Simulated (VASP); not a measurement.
# CuF2: magnetic moments, functional by functional, part 2 of 2

Aim: the magnetic moments of CuF2 at several levels of theory. The starting structure is a measured crystal structure from the Crystallography Open Database. The reference starts from antiferromagnetic moments, in one pattern that fits into this cell.

VASP 6.6.1.

Results so far: PBEsol 0.58 μB on Cu; LDA 0.51 μB on Cu; PBE 0.61 μB on Cu.

### Step 5. Run with r2SCAN

Level of this step: r2SCAN, spin-polarised from an antiferromagnetic start; plane waves and PAW (Cu, F) (VASP).

r2SCAN adds the kinetic-energy density, costs more than a GGA and is run with LASPH.

Input file INCAR:

```
SYSTEM = CuF2
PREC = Accurate
ENCUT = 480
EDIFF = 1E-07
NELM = 200
ISMEAR = 0
SIGMA = 0.03
LREAL = .FALSE.
ALGO = Normal
METAGGA = R2SCAN
LASPH = .TRUE.
NBANDS = 34
ISPIN = 2
MAGMOM = 0.72 -0.72 0 0 0 0
LMAXMIX = 4
LORBIT = 11
LWAVE = .FALSE.
LCHARG = .FALSE.
KPAR = 8
```

Input file POSCAR:

```
CuF2
1.0
    3.3200000000      0.0000000000      0.0000000000
    0.0000000000      4.5400000000      0.0000000000
   -2.7868682953      0.0000000000      4.5589330534
Cu F
2 4
Direct
    0.0000000000      0.5000000000      0.5000000000
    0.0000000000      0.0000000000      0.0000000000
    0.2560000000      0.2000000000      0.8000000000
    0.7440000000      0.7000000000      0.7000000000
    0.7440000000      0.8000000000      0.2000000000
    0.2560000000      0.3000000000      0.3000000000
```

Input file KPOINTS:

```
Automatic mesh
0
Gamma
8 6 6
0 0 0
```

Potentials, in the order of the species: Cu and F (PBE family, release 64).

Started as:

```console
$ mpirun -np 8 vasp_std
```

The program printed:

```text
[banner, memory and clock lines left out]
running    8 mpi-ranks, on    1 nodes
[...]
[... a notice as in an earlier step ...]

 [... a notice as in an earlier step ...]

 LDA part: xc-table for (None), standard interpolation
 POSCAR, INCAR and KPOINTS ok, starting setup
[...]
entering main loop
       N       E                     dE             d eps       ncg     rms          rms(c)
DAV:   1     0.587979827948E+03    0.58798E+03   -0.23898E+04 14648   0.199E+03
DAV:   2     0.237696489567E+02   -0.56421E+03   -0.51803E+03 15002   0.485E+02
DAV:   3    -0.593660750804E+02   -0.83136E+02   -0.79861E+02 16310   0.207E+02
DAV:   4    -0.627725234307E+02   -0.34064E+01   -0.33802E+01 19290   0.456E+01
[...]
DAV:  17    -0.449467563262E+02   -0.10305E-05   -0.82389E-07 18842   0.319E-02    0.241E-03
DAV:  18    -0.449467552321E+02    0.10942E-05   -0.30839E-07 13180   0.152E-02    0.973E-04
DAV:  19    -0.449467552299E+02    0.22037E-08   -0.14482E-07  8816   0.635E-03
   1 F= -.44946755E+02 E0= -.44946755E+02  d E =-.195502E-19  mag=    -0.0000
```

Wall time 4.9 min (8 MPI ranks of Intel Xeon Platinum 8375C at 2.90GHz (Ice Lake), shared host); peak memory 3.4 GiB; 35 min of CPU time.

OUTCAR, selected parts (step 5):

```text
  Total       -0.0777250     -0.5710910     -0.6380640      0.0000000      0.0000000     -0.0185686
  in kB       -1.8122346    -13.3155387    -14.8770797      0.0000000      0.0000000     -0.4329445
  external PRESSURE =     -10.0016177 kB  Pullay stress =       0.0000000 kB

 POSITION                                       TOTAL-FORCE (eV/Angst)
 -----------------------------------------------------------------------------------
     -1.39343      2.27000      2.27947        -0.000000      0.000000      0.000000
      0.00000      0.00000      0.00000        -0.000000      0.000000      0.000000
     -1.37957      0.90800      3.64715         0.041604      0.151210     -0.155506
      0.51927      3.17800      3.19125        -0.041604      0.151210      0.155506
      1.91271      3.63200      0.91179        -0.041604     -0.151210      0.155506
      0.01386      1.36200      1.36768         0.041604     -0.151210     -0.155506
 -----------------------------------------------------------------------------------
    total drift:                                0.000000      0.000000     -0.000000

  FREE ENERGIE OF THE ION-ELECTRON SYSTEM (eV)
  ---------------------------------------------------
  free  energy   TOTEN  =       -44.9467552299 eV

  energy  without entropy=      -44.9467552299  energy(sigma->0) =      -44.94675523

 magnetization (x)
# of ion       s       p       d       tot
------------------------------------------
    1       -0.005  -0.004   0.746   0.737
    2        0.005   0.004  -0.746  -0.737
    3        0.000   0.000   0.000   0.001
    4       -0.000  -0.000   0.000  -0.001
    5        0.000   0.000   0.000   0.001
    6       -0.000  -0.000   0.000  -0.001
--------------------------------------------------
tot          0.000   0.000   0.000   0.000

[... 2 parts as in an earlier step ...]

[... 1 further part left out ...]
[key lines of the parts left out:]
E-fermi :   1.3276
```

r2SCAN: the moments inside the Cu spheres have a mean size of 0.74 μB, and the cell carries 0.00 μB, with a gap of 1.09 eV on the mesh.

### Step 6. Run with PBEsol + spin-orbit coupling

Spin-orbit coupling is switched on in this step. This run uses a 6×4×4 mesh.

Input file INCAR:

```
SYSTEM = CuF2
PREC = Accurate
ENCUT = 480
EDIFF = 1E-07
NELM = 200
ISMEAR = 0
SIGMA = 0.03
LREAL = .FALSE.
ALGO = Normal
GGA = PS
LNONCOLLINEAR = .TRUE.
MAGMOM = 0 0 0.72 0 0 -0.72 0 0 0 0 0 0 0 0 0 0 0 0
NBANDS = 62
GGA_COMPAT = .FALSE.
LASPH = .TRUE.
LSORBIT = .TRUE.
LORBMOM = .TRUE.
ISYM = -1
LMAXMIX = 4
LORBIT = 11
LWAVE = .FALSE.
LCHARG = .FALSE.
KPAR = 8
```

POSCAR is that of step 5.

Input file KPOINTS:

```
Automatic mesh
0
Gamma
6 4 4
0 0 0
```

Started as:

```console
$ mpirun -np 8 vasp_ncl
```

The program printed:

```text
[banner, memory and clock lines left out]
running    8 mpi-ranks, on    1 nodes
[...]
[... a notice as in an earlier step ...]

 [... a notice as in an earlier step ...]

 LDA part: xc-table for (Slater+PW92), standard interpolation
 POSCAR, INCAR and KPOINTS ok, starting setup
[...]
entering main loop
       N       E                     dE             d eps       ncg     rms          rms(c)
DAV:   1     0.749654282921E+03    0.74965E+03   -0.22200E+04 12014   0.217E+03
DAV:   2     0.118034931400E+03   -0.63162E+03   -0.58420E+03 12696   0.592E+02
DAV:   3    -0.189588369334E+02   -0.13699E+03   -0.13187E+03 13350   0.288E+02
DAV:   4    -0.305280034407E+02   -0.11569E+02   -0.11342E+02 17318   0.912E+01
[...]
DAV: 103    -0.253127787365E+02   -0.20726E-05   -0.12341E-05 19256   0.671E-02    0.111E-02
DAV: 104    -0.253127788125E+02   -0.76026E-07   -0.17300E-06 12504   0.138E-02    0.110E-02
DAV: 105    -0.253127789080E+02   -0.95460E-07   -0.11392E-07  9214   0.620E-03
   1 F= -.25312779E+02 E0= -.25312756E+02  d E =-.462848E-04  mag=     0.0002    -0.0076    -0.0000
```

It took 20 min on 8 MPI ranks; peak memory 5.2 GiB; 2.4 h of CPU time.

Parts of OUTCAR (step 6):

```text
  Total       -0.2801836     -0.6486971     -0.7294775     -0.0000912     -0.0001485      0.0845136
  in kB       -6.5327510    -15.1250007    -17.0084739     -0.0021270     -0.0034631      1.9705173
  external PRESSURE =     -12.8887418 kB  Pullay stress =       0.0000000 kB

 POSITION                                       TOTAL-FORCE (eV/Angst)
 -----------------------------------------------------------------------------------
     -1.39343      2.27000      2.27947        -0.000127      0.000041     -0.000049
      0.00000      0.00000      0.00000        -0.000013     -0.000057     -0.000033
     -1.37957      0.90800      3.64715        -0.001876      0.157622     -0.159904
      0.51927      3.17800      3.19125         0.002010      0.157485      0.159953
      1.91271      3.63200      0.91179         0.001977     -0.157467      0.159893
      0.01386      1.36200      1.36768        -0.001972     -0.157624     -0.159859
 -----------------------------------------------------------------------------------
    total drift:                                0.000084      0.000163     -0.000455

  FREE ENERGIE OF THE ION-ELECTRON SYSTEM (eV)
  ---------------------------------------------------
  free  energy   TOTEN  =       -25.3127789080 eV

  energy  without entropy=      -25.3127326232  energy(sigma->0) =      -25.31275577

 magnetization (x)
# of ion       s       p       d       tot
------------------------------------------
    1       -0.000  -0.000   0.016   0.016
    2        0.000   0.000  -0.015  -0.015
    3        0.000   0.001   0.000   0.001
    4       -0.000  -0.000   0.000  -0.000
    5        0.000   0.001   0.000   0.001
    6       -0.000  -0.000   0.000  -0.000
--------------------------------------------------
tot          0.000   0.000   0.000   0.001

 magnetization (y)
# of ion       s       p       d       tot
------------------------------------------
    1       -0.000   0.000  -0.005  -0.005
    2       -0.000  -0.000   0.001   0.000
    3       -0.000  -0.000   0.000  -0.000
    4       -0.000  -0.000   0.000  -0.000
    5       -0.000  -0.000   0.000  -0.000
    6       -0.000  -0.000   0.000  -0.000
--------------------------------------------------
tot         -0.000  -0.001  -0.004  -0.006

 magnetization (z)
# of ion       s       p       d       tot
------------------------------------------
    1       -0.004  -0.003   0.587   0.581
    2        0.004   0.003  -0.587  -0.581
    3        0.000  -0.000   0.000   0.000
    4       -0.000   0.000   0.000  -0.000
    5        0.000  -0.000   0.000   0.000
    6       -0.000   0.000   0.000  -0.000
--------------------------------------------------
tot          0.000  -0.000  -0.000  -0.000

[... 1 part as in an earlier step ...]

[... 2 further parts left out ...]
[key lines of the parts left out:]
E-fermi :   1.5562
```

PBEsol + spin-orbit coupling: the moments inside the Cu spheres have a mean size of 0.58 μB, and the cell carries 0.01 μB, with a gap of 0.08 eV on the mesh.

### Step 7. Run with HSE06

HSE06 mixes in a quarter of exact exchange at short range, at far higher cost; in semiconductors this cures much of the gap error, while metals seldom gain. This run uses a 5×3×3 mesh. Its starting orbitals come from a semilocal run on the same mesh, not shown.

Input file INCAR:

```
SYSTEM = CuF2
PREC = Accurate
ENCUT = 480
EDIFF = 1E-07
NELM = 200
ISMEAR = 0
SIGMA = 0.03
LREAL = .FALSE.
ALGO = Normal
LHFCALC = .TRUE.
AEXX = 0.25
GGA = PE
HFSCREEN = 0.2
LASPH = .TRUE.
NBANDS = 34
ISPIN = 2
MAGMOM = 0.72 -0.72 0 0 0 0
LMAXMIX = 4
PRECFOCK = Fast
LORBIT = 11
LWAVE = .FALSE.
LCHARG = .FALSE.
KPAR = 4
NCORE = 2
```

POSCAR is that of step 6.

Input file KPOINTS:

```
Automatic mesh
0
Gamma
5 3 3
0 0 0
```

Started as:

```console
$ mpirun -np 8 vasp_std
```

The program printed:

```text
[banner, memory and clock lines left out]
running    8 mpi-ranks, on    1 nodes
[...]
LDA part: xc-table for (Slater+PW92), standard interpolation
 found WAVECAR, reading the header
 POSCAR, INCAR and KPOINTS ok, starting setup
[...]
reading WAVECAR
 the WAVECAR file was read successfully
 initial charge from wavefunction
 entering main loop
       N       E                     dE             d eps       ncg     rms          rms(c)
DAV:   1    -0.312948267879E+02   -0.31295E+02   -0.28144E+00  3052   0.398E+01    0.384E+00
DAV:   2    -0.315076187771E+02   -0.21279E+00   -0.65362E-01  3348   0.199E+01    0.151E+00
DAV:   3    -0.315038096906E+02    0.38091E-02   -0.21061E-01  3350   0.695E+00    0.877E-01
DAV:   4    -0.315026826141E+02    0.11271E-02   -0.17840E-02  3356   0.232E+00    0.558E-01
[...]
DAV:  15    -0.314989895043E+02    0.37274E-06   -0.18551E-07  1720   0.173E-02    0.421E-03
DAV:  16    -0.314989893387E+02    0.16558E-06   -0.14273E-07  1336   0.110E-02    0.264E-03
DAV:  17    -0.314989893246E+02    0.14104E-07   -0.15664E-07  1520   0.735E-03
   1 F= -.31498989E+02 E0= -.31498989E+02  d E =-.530228E-18  mag=    -0.0000
```

Elapsed: 28 min, on 8 MPI ranks; peak memory 2.2 GiB.

From OUTCAR (step 7):

```text
 POSITION                                       TOTAL-FORCE (eV/Angst)
 -----------------------------------------------------------------------------------
     -1.39343      2.27000      2.27947        -0.000000     -0.000000      0.000000
      0.00000      0.00000      0.00000         0.000000     -0.000000      0.000000
     -1.37957      0.90800      3.64715         0.056779      0.149647     -0.152116
      0.51927      3.17800      3.19125        -0.056779      0.149647      0.152116
      1.91271      3.63200      0.91179        -0.056779     -0.149647      0.152116
      0.01386      1.36200      1.36768         0.056779     -0.149647     -0.152116
 -----------------------------------------------------------------------------------
    total drift:                               -0.000001     -0.000006     -0.000001

  FREE ENERGIE OF THE ION-ELECTRON SYSTEM (eV)
  ---------------------------------------------------
  free  energy   TOTEN  =       -31.4989893246 eV

  energy  without entropy=      -31.4989893246  energy(sigma->0) =      -31.49898932

 magnetization (x)
# of ion       s       p       d       tot
------------------------------------------
    1       -0.005  -0.004   0.832   0.822
    2        0.005   0.004  -0.832  -0.822
    3        0.000   0.000   0.000   0.000
    4       -0.000  -0.000   0.000  -0.000
    5        0.000   0.000   0.000   0.000
    6       -0.000  -0.000   0.000  -0.000
--------------------------------------------------
tot          0.000   0.000   0.000   0.000

[... 1 part as in an earlier step ...]

[... 2 further parts left out ...]
[key lines of the parts left out:]
E-fermi :  -0.4754
```

HSE06: the moments inside the Cu spheres have a mean size of 0.82 μB, and the cell carries 0.00 μB, with a gap of 4.57 eV on the mesh.

### Step 8. Run with PBEsol from a ferromagnetic start

Input file INCAR:

```
SYSTEM = CuF2
PREC = Accurate
ENCUT = 480
EDIFF = 1E-07
NELM = 200
ISMEAR = 0
SIGMA = 0.03
LREAL = .FALSE.
ALGO = Normal
GGA = PS
NBANDS = 35
ISPIN = 2
MAGMOM = 0.72 0.72 0 0 0 0
LASPH = .TRUE.
LMAXMIX = 4
LORBIT = 11
LWAVE = .FALSE.
LCHARG = .FALSE.
KPAR = 8
```

POSCAR is that of step 7.

Input file KPOINTS:

```
Automatic mesh
0
Gamma
8 6 6
0 0 0
```

Started as:

```console
$ mpirun -np 8 vasp_std
```

The program printed:

```text
[... set-up lines as in an earlier step ...]
 entering main loop
       N       E                     dE             d eps       ncg     rms          rms(c)
DAV:   1     0.600230574114E+03    0.60023E+03   -0.23040E+04 15126   0.188E+03
DAV:   2     0.545838357111E+02   -0.54565E+03   -0.49899E+03 15295   0.467E+02
DAV:   3    -0.271659367929E+02   -0.81750E+02   -0.78242E+02 16339   0.197E+02
DAV:   4    -0.306330974209E+02   -0.34672E+01   -0.34363E+01 20296   0.446E+01
[...]
DAV:  15    -0.252430244606E+02   -0.45592E-05   -0.35845E-06 19316   0.228E-02    0.769E-03
DAV:  16    -0.252430248078E+02   -0.34714E-06   -0.39497E-07 17641   0.239E-02    0.234E-03
DAV:  17    -0.252430248142E+02   -0.64783E-08   -0.34556E-07 13896   0.948E-03
   1 F= -.25243025E+02 E0= -.25242766E+02  d E =-.517102E-03  mag=     1.9464
```

Wall time 1.9 min (8 MPI ranks); peak memory 3.3 GiB.

Parts of OUTCAR (step 8):

```text
  Total       -0.3223378     -0.2294955     -0.3514985      0.0000000      0.0000000     -0.2890803
  in kB       -7.5156165     -5.3509093     -8.1955278      0.0000000      0.0000000     -6.7401871
  external PRESSURE =      -7.0206845 kB  Pullay stress =       0.0000000 kB

 POSITION                                       TOTAL-FORCE (eV/Angst)
 -----------------------------------------------------------------------------------
     -1.39343      2.27000      2.27947        -0.000000      0.000000      0.000000
      0.00000      0.00000      0.00000        -0.000000      0.000000      0.000000
     -1.37957      0.90800      3.64715         0.204243      0.093917     -0.092639
      0.51927      3.17800      3.19125        -0.204243      0.093917      0.092639
      1.91271      3.63200      0.91179        -0.204243     -0.093917      0.092639
      0.01386      1.36200      1.36768         0.204243     -0.093917     -0.092639
 -----------------------------------------------------------------------------------
    total drift:                                0.000000      0.000000     -0.000000

  FREE ENERGIE OF THE ION-ELECTRON SYSTEM (eV)
  ---------------------------------------------------
  free  energy   TOTEN  =       -25.2430248142 eV

  energy  without entropy=      -25.2425077123  energy(sigma->0) =      -25.24276626

 magnetization (x)
# of ion       s       p       d       tot
------------------------------------------
    1       -0.000   0.001   0.707   0.708
    2       -0.000   0.001   0.707   0.708
    3        0.004   0.123   0.000   0.127
    4        0.004   0.123   0.000   0.127
    5        0.004   0.123   0.000   0.127
    6        0.004   0.123   0.000   0.127
--------------------------------------------------
tot          0.014   0.495   1.414   1.923

[... 1 part as in an earlier step ...]

[... 2 further parts left out ...]
[key lines of the parts left out:]
E-fermi :   1.4942
```

PBEsol from a ferromagnetic start: the moments inside the Cu spheres have a mean size of 0.71 μB, and the cell carries 1.95 μB, with no gap. Against the antiferromagnetic start the energy is +8.8 meV an atom.

### Step 9. All runs side by side

```csv
run,mean size of the moment on Cu (μB),cell (μB),gap on the mesh (eV),core minutes
PBEsol,0.58,0.0,0.11,12.1
LDA,0.51,0.0,none,10.4
PBE,0.61,0.0,0.24,12.7
r2SCAN,0.74,0.0,1.09,38.8
PBEsol + spin-orbit coupling,0.58,0.01,0.08,157.0
HSE06,0.82,0.0,4.57,226.0
PBEsol from a ferromagnetic start,0.71,1.95,none,15.5
```

Core minutes are wall time times ranks of the run shown, on a shared host.

### Step 10. Outcome

- mean size of the moment on Cu, PBEsol: 0.58 μB
- mean size of the moment on Cu, LDA: 0.51 μB
- mean size of the moment on Cu, PBE: 0.61 μB
- mean size of the moment on Cu, r2SCAN: 0.74 μB
- mean size of the moment on Cu, PBEsol + spin-orbit coupling: 0.58 μB
- mean size of the moment on Cu, HSE06: 0.82 μB
- mean size of the moment on Cu, PBEsol from a ferromagnetic start: 0.71 μB

**Reading.** From the same magnetic start, the Cu moment of CuF2 lies between 0.51 μB (LDA) and 0.82 μB (HSE06). With PBEsol the antiferromagnetic start ends lower, by 8.8 meV an atom. Not all runs use one mesh, which bears on small differences. Orbital moments aren't included. Moments are counted inside the PAW spheres, so the part between the atoms is missing from them. The magnetic order was set by hand and not searched for; longer or canted orders weren't tried. The orders are compared on one fixed geometry, and relaxing each could change the distance or its sign. Further runs on this material are not shown.

[Lines on the potential files, build, host, timing and source positions are cut from VASP's logs without a mark.]

[Logs are printed without paths, hosts, clocks, repeated set-up lines and the standing remarks that a program may print on its own settings, such as how far it seeks lower states.]

[Hosts, paths, dates, database ids (printed as entryN), source tags and the programs' standing remarks are cut or masked in the printed files.]
